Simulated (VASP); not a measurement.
# TmSb (Fm-3m) in VASP: single point with LDA

Aim: the single point of TmSb with LDA.

Everything below comes from runs of VASP 6.6.1. Logs are shortened: lines on timing, memory, paths and dates and some standing lists are left out, and cuts for length are marked.

## Step 1: The cell of the first run

The structure is cubic, space group Fm-3m (No. 225). The conventional cell has a = 6.041 Å, b = 6.041 Å, c = 6.041 Å, α = 90.00°, β = 90.00°, γ = 90.00°. Within 4.0 Å of Tm (site symmetry m-3m) lie 6 Sb at 3.02 Å. Sb (site symmetry m-3m) has 6 Tm at 3.02 Å within 4.0 Å.

## Step 2: Single point, LDA, collinear spin, ferromagnetic start

Contents of INCAR:

```
SYSTEM = TmSb
ALGO = Normal
EDIFF = 1E-6
ENCUT = 520
GGA = CA
ISIF = 2
ISMEAR = 0
ISPIN = 2
LASPH = .TRUE.
LCHARG = .FALSE.
LMAXMIX = 6
LORBIT = 11
LREAL = .FALSE.
LWAVE = .FALSE.
MAGMOM = 1.56 0
NBANDS = 25
NELM = 150
PREC = Accurate
SIGMA = 0.1
```

Contents of KPOINTS:

```
k-points
0
G
  12 12 12
  0 0 0
```

Contents of POSCAR:

```
TmSb
1.0
    0.0000000000      3.0203390742      3.0203390742
    3.0203390742      0.0000000000      3.0203390742
    3.0203390742      3.0203390742      0.0000000000
Tm Sb
1 1
Direct
    0.5000000000      0.5000000000      0.5000000000
    0.0000000000      0.0000000000      0.0000000000
```

Potentials or basis: VASP PAW PBE potentials, release 64 (Tm, Sb).

On the command line:

```sh
cat potpaw_PBE.64/Tm/POTCAR potpaw_PBE.64/Sb/POTCAR > POTCAR
mpirun -np 1 vasp_std > vasp.out
```

OUTCAR:

```text
SYSTEM = TmSb
   EDIFF = 1E-6
   ENCUT = 520
   GGA = CA
   ISIF = 2
   ISMEAR = 0
   ISPIN = 2
   LASPH = .TRUE.
   LORBIT = 11
   LREAL = .FALSE.
   NELM = 150
   PREC = Accurate

 ion  position               nearest neighbor table
   1  0.500  0.500  0.500-   2 3.02   2 3.02   2 3.02   2 3.02   2 3.02   2 3.02
   2  0.000  0.000  0.000-   1 3.02   1 3.02   1 3.02   1 3.02   1 3.02   1 3.02

  LATTYP: Found a face centered cubic cell.
 ALAT       =     6.0406781484

  Lattice vectors:

 A1 = (   0.0000000000,   3.0203390742,   3.0203390742)
 A2 = (   3.0203390742,   0.0000000000,   3.0203390742)
 A3 = (   3.0203390742,   3.0203390742,   0.0000000000)

Analysis of symmetry for initial positions (statically):
=====================================================================
 Subroutine PRICEL returns:
 Original cell was already a primitive cell.

 Routine SETGRP: Setting up the symmetry group for a
 face centered cubic supercell.

 Subroutine GETGRP returns: Found 48 space group operations
 (whereof 48 operations were pure point group operations)
 out of a pool of 48 trial point group operations.

The static configuration has the point symmetry O_h .

Analysis of symmetry for dynamics (positions and initial velocities):
=====================================================================
 Subroutine PRICEL returns:
 Original cell was already a primitive cell.

 Routine SETGRP: Setting up the symmetry group for a
 face centered cubic supercell.

 Subroutine GETGRP returns: Found 48 space group operations
 (whereof 48 operations were pure point group operations)
 out of a pool of 48 trial point group operations.

The dynamic configuration has the point symmetry O_h .

Analysis of structural, dynamic, and magnetic symmetry:
=====================================================================
 Subroutine PRICEL returns:
 Original cell was already a primitive cell.

 Routine SETGRP: Setting up the symmetry group for a
 face centered cubic supercell.

 Subroutine GETGRP returns: Found 48 space group operations
 (whereof 48 operations were pure point group operations)
 out of a pool of 48 trial point group operations.

The overall configuration has the point symmetry O_h .

 Subroutine INISYM returns: Found 48 space group operations
 (whereof 48 operations are pure point group operations),
 and found     1 'primitive' translations

----------------------------------------------------------------------------------------

                                     Primitive cell

  volume of cell :      55.1058
[... 113 lines left out ...]
   LORBIT       =     11    0 simple, 1 ext, 2 COOP (PROOUT), +10 PAW based schemes
   GGA     = CA    functional components
   LHFCALC =     F    Hartree Fock is set to
   AEXX    =    0.0000 exact exchange contribution
   IVDW    =     0    specifies the selected vdW correction
   LEPSILON=     F    determine dielectric tensor
   LRPA    =     F    only Hartree local field effects (RPA)
 spin polarized calculation
 Gauss-broadening in eV      SIGMA  =   0.10
  energy-cutoff  :      520.00
  volume of cell :       55.11
 maximum number of plane-waves:      1524
   NGX = 15   NGY = 15   NGZ = 15

 number of electron      27.9999986 magnetization       1.4856880

 Free energy of the ion-electron system (eV)
  ---------------------------------------------------
  ext. energy  EPLUGINS =         0.00000000
  ---------------------------------------------------
  free energy    TOTEN  =       -11.30802884 eV

  energy without entropy =      -11.22684817  energy(sigma->0) =      -11.26743851

 E-fermi :   4.1224     XC(G=0): -10.5371

 val. band max:        4.1217404877   @ k =   0.4167   0.2500   0.0000
 cond. band min:       4.1247556696   @ k =  -0.3333   0.1667   0.0000
 fundamental gap:      0.0030151820
 Fermi energy:         4.1223510396

 spin component 1

 k-point     1 :       0.0000    0.0000    0.0000
  band No.  band energies     occupation
      1     -45.5846      1.00000
      2     -18.9295      1.00000
      3     -18.9295      1.00000
      4     -18.9295      1.00000
      5      -5.6287      1.00000
      6       2.8707      1.00000
[... 661 lines left out ...]
     24      14.6136      0.00000
     25      16.7158      0.00000

 [... further k-points ...]

 spin component 2

 k-point     1 :       0.0000    0.0000    0.0000
  band No.  band energies     occupation
      1     -45.0313      1.00000
      2     -18.5327      1.00000
      3     -18.5327      1.00000
      4     -18.5327      1.00000
      5      -5.5860      1.00000
      6       3.7119      1.00000
[... 661 lines left out ...]
     24      14.7241      0.00000
     25      16.7991      0.00000

 [... further k-points ...]

------------------------ aborting loop because EDIFF is reached ----------------------------------------

  FORCE on cell =-STRESS in cart. coord.  units (eV):
  Direction    XX          YY          ZZ          XY          YZ          ZX
  --------------------------------------------------------------------------------------
  -------------------------------------------------------------------------------------
  Total        0.0136253      0.0136253      0.0136253      0.0000000      0.0000000      0.0000000
  in kB        0.3961507      0.3961507      0.3961507      0.0000000      0.0000000      0.0000000
  external PRESSURE =       0.3961507 kB  Pullay stress =       0.0000000 kB

 VOLUME and BASIS-vectors are now :
 -----------------------------------------------------------------------------
  energy-cutoff  :      520.00
  volume of cell :       55.11
      direct lattice vectors                 reciprocal lattice vectors
     0.000000000  3.020339074  3.020339074    -0.165544327  0.165544327  0.165544327
     3.020339074  0.000000000  3.020339074     0.165544327 -0.165544327  0.165544327
     3.020339074  3.020339074  0.000000000     0.165544327  0.165544327 -0.165544327

 POSITION                                       TOTAL-FORCE (eV/Angst)
 -----------------------------------------------------------------------------------
      3.02034      3.02034      3.02034         0.000000      0.000000     -0.000000
      0.00000      0.00000      0.00000        -0.000000     -0.000000      0.000000
 -----------------------------------------------------------------------------------
    total drift:                               -0.000000     -0.000000      0.000000

  FREE ENERGIE OF THE ION-ELECTRON SYSTEM (eV)
  ---------------------------------------------------
  free  energy   TOTEN  =       -11.3080288432 eV

  energy  without entropy=      -11.2268481739  energy(sigma->0) =      -11.26743851

 total charge

# of ion       s       p       d       f       tot
--------------------------------------------------
    1        2.127   5.952   0.479  12.432  20.991
    2        1.145   1.433   0.015   0.000   2.594
--------------------------------------------------
tot          3.272   7.386   0.494  12.432  23.584

 magnetization (x)

# of ion       s       p       d       f       tot
--------------------------------------------------
    1        0.003  -0.011   0.027   1.373   1.392
    2        0.000   0.024   0.001   0.000   0.025
--------------------------------------------------
tot          0.003   0.013   0.027   1.373   1.416
```

It took 5 min on 1 thread of Intel Xeon Platinum 8259CL at 2.50GHz (Skylake/Cascade Lake), shared host; peak memory 0.3 GiB.

Results:

```
Free energy                                           : -11.3080 eV
Pressure                                              : 0.0 GPa
Net moment                                            : 1.49 μB per cell
Site moments                                          : Tm +1.39; Sb +0.03 μB
Valence electrons inside the program's atomic spheres : Tm 20.99; Sb 2.59
```

Caveat: the magnetic or orbital state may not be the lowest; the PAW data sets were made with another functional, which shifts forces and pressure a little; spin-orbit coupling is left out, which moves the levels of the heavy elements; semilocal functionals describe open f shells poorly, which spoils levels, moments and volumes. The state reached can hang on the start; a lower one may exist.
